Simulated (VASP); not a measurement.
**ZnCu2SnSe4: U from linear response**

Aim: the Hubbard U of ZnCu2SnSe4 from the response of a shell to a shift of its potential. The start is a computed cell from the Materials Project.

Method: PBE, spin-polarised from a ferromagnetic start; plane waves and PAW (Cu, Cu, Sn, Se, Zn), in the first sound run; inputs show where later runs differ, in VASP 6.6.1.

Report form: the programs' logs are mostly left out.

## 1. Starting point

The structure is tetragonal, space group I-4 (No. 82). The conventional cell has a = 5.771 Å, b = 5.771 Å, c = 11.480 Å, α = 90.00°, β = 90.00°, γ = 90.00°. Nearest to Cu lie 4 Se at 2.44 Å. Cu has 4 Se at 2.44 Å nearest. Sn has 4 Se at 2.62 Å nearest. Se has 2 Cu at 2.44 Å and 1 Zn at 2.49 Å and 1 Sn at 2.62 Å nearest. Nearest to Zn lie 4 Se at 2.49 Å. Farther neighbours and most contacts between anions are not listed.

Coordinates:

```
Cu Sn Se Zn
1.0
    -2.88564    2.88564    5.73983
     2.88564   -2.88564    5.73983
     2.88564    2.88564   -5.73983
Cu Sn Se Zn
2 1 4 1
Direct
  0.00000 0.00000 0.00000
  0.25000 0.75000 0.50000
  0.50000 0.50000 0.00000
  0.36347 0.88971 0.99322
  0.89649 0.37025 0.00678
  0.11029 0.10351 0.47375
  0.62975 0.63653 0.52625
  0.75000 0.25000 0.50000
```

## 2. Ground state

The shifted atom is typed as a species of its own, and density and orbitals are saved as the common start.

INCAR

```
SYSTEM = ZnCu2SnSe4
PREC = Normal
ENCUT = 360
EDIFF = 1E-06
NELM = 150
ISMEAR = 0
SIGMA = 0.05
LREAL = .FALSE.
ALGO = Normal
GGA = PE
NBANDS = 40
ISPIN = 2
MAGMOM = 0.6 0.6 0 0 0 0 0 0
LASPH = .TRUE.
LMAXMIX = 4
LORBIT = 11
LWAVE = .TRUE.
LCHARG = .TRUE.
KPAR = 2
AMIX = 0.2
BMIX = 1E-04
AMIX_MAG = 0.8
BMIX_MAG = 1E-04
```

POSCAR

```
ZnCu2SnSe4
1.0
   -2.8856370000      2.8856370000      5.7398310000
    2.8856370000     -2.8856370000      5.7398310000
    2.8856370000      2.8856370000     -5.7398310000
Cu Cu Sn Se Zn
1 1 1 4 1
Direct
    0.0000000000      0.0000000000      0.0000000000
    0.2500000000      0.7500000000      0.5000000000
    0.5000000000      0.5000000000      0.0000000000
    0.3634660000      0.8897130000      0.9932200000
    0.8964930000      0.3702460000      0.0067800000
    0.1102870000      0.1035070000      0.4737530000
    0.6297540000      0.6365340000      0.5262470000
    0.7500000000      0.2500000000      0.5000000000
```

KPOINTS

```
Automatic mesh
0
Gamma
4 4 4
0 0 0
```

The projector-augmented-wave data sets are Cu, Cu, Sn, Se and Zn (PBE family, release 64).

Command:

```bash
> mpirun -np 2 vasp_std
```

Run time: 91 s. Hardware: 2 MPI ranks of AMD EPYC 7R43, shared host; peak memory 0.59 GiB; 3 min of CPU time.

The gap is read on the k-mesh alone, so it is an upper bound where the band edges lie off the mesh. The gap is under twice the smearing width, so the edge states are partly filled and the run can't tell a small gap from a semimetal. The data set Sn keeps the semicore shell frozen, which is cheaper and a little less accurate.

Numbers from this step:

- electronic cycles: 17
- electrons: 62
- free energy (TOTEN): -29.60 eV
- energy at zero smearing: -29.60 eV
- Fermi energy: 3.227 eV
- metallic: no
- gap on the k-mesh: 0.04710 eV
- least direct gap on the k-mesh: 0.04710 eV

The spin moment in the PAW sphere vanishes on all atoms.

Force by atom:

```
atom  x (eV/Å)  y (eV/Å)  z (eV/Å)    size
 Cu1    0.0000    0.0000    0.0000  0.0000
 Cu2    0.0000    0.0000    0.0000  0.0000
 Sn3    0.0000    0.0000    0.0000  0.0000
 Se4   -0.0154   -0.0884    0.0190  0.0917
 Se5    0.0154    0.0884    0.0190  0.0917
 Se6   -0.0884    0.0154   -0.0190  0.0917
 Se7    0.0884   -0.0154   -0.0190  0.0917
 Zn8    0.0000    0.0000    0.0000  0.0000
```

## 3. Shifted potential, frozen density, alpha -0.2

This step: PBE, with a shift of one shell's potential, spin-polarised from a ferromagnetic start; plane waves and PAW (Cu, Cu, Sn, Se, Zn) (VASP 6.6.1).

With the density held, the shell's charge shows the bare response.

INCAR: that of step 2 with these lines changed.

```diff
@@ -16,4 +16,4 @@
 LORBIT = 11
-LWAVE = .TRUE.
-LCHARG = .TRUE.
+LWAVE = .FALSE.
+LCHARG = .FALSE.
 KPAR = 2
@@ -23 +23,7 @@
 BMIX_MAG = 1E-04
+LDAU = .TRUE.
+LDAUTYPE = 3
+LDAUL = 2 -1 -1 -1 -1
+LDAUU = -0.2 0 0 0 0
+LDAUJ = -0.2 0 0 0 0
+ICHARG = 11
```

POSCAR is that of step 2.

KPOINTS is that of step 2.

The run starts from files that an earlier step left in the folder.

Command:

```bash
> mpirun -np 2 vasp_std
```

Wall time 25 s (2 MPI ranks); peak memory 0.54 GiB.

This step gave:

| Quantity | Value |
| --- | --- |
| electronic cycles | 4 |
| free energy (TOTEN) | -27.75 eV |
| energy at zero smearing | -27.75 eV |
| Fermi energy | 3.269 eV |
| gap on the k-mesh | 0.04600 eV |
| least direct gap on the k-mesh | 0.04600 eV |

Energy at zero smearing: -27.75154 eV.

## 4. Shifted potential, relaxed density, alpha -0.2

With self-consistency the other electrons screen the shift.

INCAR: that of step 3 with these lines changed.

```diff
@@ -28,2 +28 @@
 LDAUJ = -0.2 0 0 0 0
-ICHARG = 11
```

POSCAR is that of step 3.

KPOINTS is that of step 3.

Command:

```bash
> mpirun -np 2 vasp_std
```

It took 47 s on 2 MPI ranks; peak memory 0.57 GiB.

Numbers from this step:

* electronic cycles: 7
* Fermi energy: 3.244 eV
* gap on the k-mesh: 0.04650 eV
* least direct gap on the k-mesh: 0.04650 eV

Force by atom:

```
atom  x (eV/Å)  y (eV/Å)  z (eV/Å)    size
 Cu1    0.0000    0.0000    0.0000  0.0000
 Cu2    0.0000    0.0000    0.0000  0.0000
 Sn3    0.0000    0.0000    0.0000  0.0000
 Se4   -0.0078   -0.0966    0.0181  0.0986
 Se5    0.0078    0.0966    0.0181  0.0986
 Se6   -0.0966    0.0078   -0.0181  0.0986
 Se7    0.0966   -0.0078   -0.0181  0.0986
 Zn8    0.0000    0.0000    0.0000  0.0000
```

Energy at zero smearing: -27.74920 eV.

The run ends at a pressure of 0.18 GPa, with forces up to 0.099 eV/Å.

## 5. Shifted potential, frozen density, alpha -0.1

INCAR: that of step 4 with these lines changed.

```diff
@@ -26,3 +26,4 @@
 LDAUL = 2 -1 -1 -1 -1
-LDAUU = -0.2 0 0 0 0
-LDAUJ = -0.2 0 0 0 0
+LDAUU = -0.1 0 0 0 0
+LDAUJ = -0.1 0 0 0 0
+ICHARG = 11
```

POSCAR is that of step 4.

KPOINTS is that of step 4.

The WAVECAR or CHGCAR of an earlier step is read.

Command:

```bash
> mpirun -np 2 vasp_std
```

Elapsed: 23 s, on 2 MPI ranks; peak memory 0.53 GiB.

This step gave:

- electronic cycles: 3
- free energy (TOTEN): -28.68 eV
- energy at zero smearing: -28.68 eV
- Fermi energy: 3.248 eV
- gap on the k-mesh: 0.04670 eV
- least direct gap on the k-mesh: 0.04670 eV

Energy at zero smearing: -28.67618 eV.

## 6. Shifted potential, relaxed density, alpha -0.1

INCAR: that of step 5 with these lines changed.

```diff
@@ -28,2 +28 @@
 LDAUJ = -0.1 0 0 0 0
-ICHARG = 11
```

POSCAR is that of step 5.

KPOINTS is that of step 5.

Command:

```bash
> mpirun -np 2 vasp_std
```

Elapsed: 41 s, on 2 MPI ranks; peak memory 0.56 GiB.

This step gave:

```
electronic cycles              : 6
Fermi energy                   : 3.236 eV
gap on the k-mesh              : 0.04690 eV
least direct gap on the k-mesh : 0.04690 eV
```

Force by atom:

```
atom  x (eV/Å)  y (eV/Å)  z (eV/Å)    size
 Cu1    0.0000    0.0000    0.0000  0.0000
 Cu2    0.0000    0.0000    0.0000  0.0000
 Sn3    0.0000    0.0000    0.0000  0.0000
 Se4   -0.0116   -0.0924    0.0186  0.0950
 Se5    0.0116    0.0924    0.0186  0.0950
 Se6   -0.0924    0.0116   -0.0186  0.0950
 Se7    0.0924   -0.0116   -0.0186  0.0950
 Zn8    0.0000    0.0000    0.0000  0.0000
```

Energy at zero smearing: -28.67561 eV.

The run ends at a pressure of 0.18 GPa, with forces up to 0.095 eV/Å.

## 7. Shifted potential, frozen density, alpha 0.1

INCAR: that of step 6 with these lines changed.

```diff
@@ -26,3 +26,4 @@
 LDAUL = 2 -1 -1 -1 -1
-LDAUU = -0.1 0 0 0 0
-LDAUJ = -0.1 0 0 0 0
+LDAUU = 0.1 0 0 0 0
+LDAUJ = 0.1 0 0 0 0
+ICHARG = 11
```

POSCAR is that of step 6.

KPOINTS is that of step 6.

The WAVECAR or CHGCAR of an earlier step is read.

Command:

```bash
> mpirun -np 2 vasp_std
```

Wall time 23 s (2 MPI ranks); peak memory 0.54 GiB.

Energy at zero smearing: -30.53146 eV.

## 8. Shifted potential, relaxed density, alpha 0.1

INCAR: that of step 7 with these lines changed.

```diff
@@ -28,2 +28 @@
 LDAUJ = 0.1 0 0 0 0
-ICHARG = 11
```

POSCAR is that of step 7.

KPOINTS is that of step 7.

Command:

```bash
> mpirun -np 2 vasp_std
```

Run time: 44 s. Hardware: 2 MPI ranks; peak memory 0.57 GiB; 86 s of CPU time.

Energy at zero smearing: -30.53092 eV.

The run ends at a pressure of 0.15 GPa, with forces up to 0.089 eV/Å.

## 9. Shifted potential, frozen density, alpha 0.2

INCAR: that of step 8 with these lines changed.

```diff
@@ -26,3 +26,4 @@
 LDAUL = 2 -1 -1 -1 -1
-LDAUU = 0.1 0 0 0 0
-LDAUJ = 0.1 0 0 0 0
+LDAUU = 0.2 0 0 0 0
+LDAUJ = 0.2 0 0 0 0
+ICHARG = 11
```

POSCAR is that of step 8.

KPOINTS is that of step 8.

The run starts from files that an earlier step left in the folder.

Command:

```bash
> mpirun -np 2 vasp_std
```

Wall time 25 s (2 MPI ranks); peak memory 0.54 GiB; 48 s of CPU time.

Energy at zero smearing: -31.46191 eV.

## 10. Shifted potential, relaxed density, alpha 0.2

INCAR: that of step 9 with these lines changed.

```diff
@@ -28,2 +28 @@
 LDAUJ = 0.2 0 0 0 0
-ICHARG = 11
```

POSCAR is that of step 9.

KPOINTS is that of step 9.

Command:

```bash
> mpirun -np 2 vasp_std
```

It took 41 s on 2 MPI ranks; peak memory 0.57 GiB; 81 s of CPU time.

Energy at zero smearing: -31.45981 eV.

The run ends at a pressure of 0.13 GPa, with forces up to 0.086 eV/Å.

## 11. Summary

This step: linear-response U, PBE; plane waves and PAW (VASP 6.6.1).

This step runs nothing: it gathers the runs above.

Numbers from this step:

```
bare response          : 0.1950 e/eV
screened response      : 0.08200 e/eV
U from linear response : 7.067 eV
```

The electrons in the shell of the shifted atom by potential shift:

```
potential shift (eV)  frozen density (e)  relaxed density (e)
              -0.200                9.22                 9.24
              -0.100                9.24                 9.25
               0.000                9.26                 9.26
               0.100                9.28                 9.27
               0.200                9.29                 9.27
```

## 12. Summary of results

```json
{"U from linear response": "7.07 eV", "bare response": "0.195 e/eV", "screened response": "0.0820 e/eV"}
```

**Reading.** Linear response gives U = 7.1 eV for the d shell of Cu. U = 1/χ − 1/χ₀, with χ the screened and χ₀ the bare slope of the shell's charge; in this program a positive shift raises the charge. The charges are printed to three decimals, which adds noise to both slopes. The value belongs to this projector sphere, magnetic state and cell; a small cell changes it, since the images are shifted too. The bare response exceeds the screened one, as it must for a positive U.

[Lines on the potential files, build, host, timing and source positions are cut from VASP's logs without a mark.]

[Logs are printed without paths, hosts, clocks, repeated set-up lines and the standing remarks that a program may print on its own settings, such as how far it seeks lower states.]

[Hosts, paths, dates, database ids (printed as entryN), source tags and the programs' standing remarks are cut or masked in the printed files.]

[Runs that stopped without an error message from VASP are left out.]

[In band tables of VASP the shares of atoms and orbitals are scaled to a sum of 1 inside the atoms' spheres.]
